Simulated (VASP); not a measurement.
## ThSi3Rh: single point with PBE

The system is ThSi3Rh.

```
Rh Si Th
1.0
    -2.13900    2.13900    4.83504
     2.13900   -2.13900    4.83504
     2.13900    2.13900   -4.83504
Rh Si Th
1 3 1
Direct
  0.65535 0.65535 0.00000
  0.40968 0.40968 0.00000
  0.26423 0.76423 0.50000
  0.76423 0.26423 0.50000
  0.00051 0.00051 0.00000
```

The cell comes from a database or a generator and needn't be the stable form of this composition.

```json
{
 "Program": "VASP 6.6.1",
 "Task": "single point",
 "Functional": "PBE",
 "Potentials or basis": "VASP PAW PBE potentials, release 64 (Rh_pv, Si, Th)",
 "Cutoff": "520 eV",
 "k mesh": "8 × 8 × 8",
 "Occupations": "gaussian, width 0.05 eV",
 "Spin": "no spin polarisation"
}
```

```yaml
Pressure: 0.1 GPa
Largest_force: 0.011 eV/Å
Band_gap_on_the_k_mesh: none (metal or under the smearing width)
```

Forces on the atoms (eV/Å):
```
Rh   0.000  0.000 -0.011
Si   0.000  0.000 -0.007
Si   0.000  0.000  0.009
Si   0.000  0.000  0.009
Th   0.000  0.000  0.000
```

Levels at points of the mesh, in eV from the Fermi level:
```csv
k point,band 16,band 17,band 18,band 19,band 20,band 21,band 22,band 23,band 24,band 25
"(0.00, 0.00, 0.00)",-2.85,-2.06,-2.06,-0.36,-0.36,0.77,0.97,1.57,1.81,1.81
"(0.50, 0.00, 0.00)",-2.78,-2.51,-1.88,-0.98,-0.55,0.95,1.33,1.72,1.96,1.99
"(0.50, 0.50, 0.00)",-3.10,-2.91,-2.32,-2.13,1.42,1.45,1.71,2.04,2.05,2.10
"(0.50, 0.50, 0.50)",-2.84,-2.73,-0.83,0.18,0.18,0.92,1.01,1.36,1.76,1.87
```

Wall time 4.2 min on 1 thread of Intel(R) Xeon(R) 6975P-C (Granite Rapids) (shared host), peak memory 0.38 GiB.

Caveat: spin-orbit coupling is left out, which moves the levels of the heavy elements.
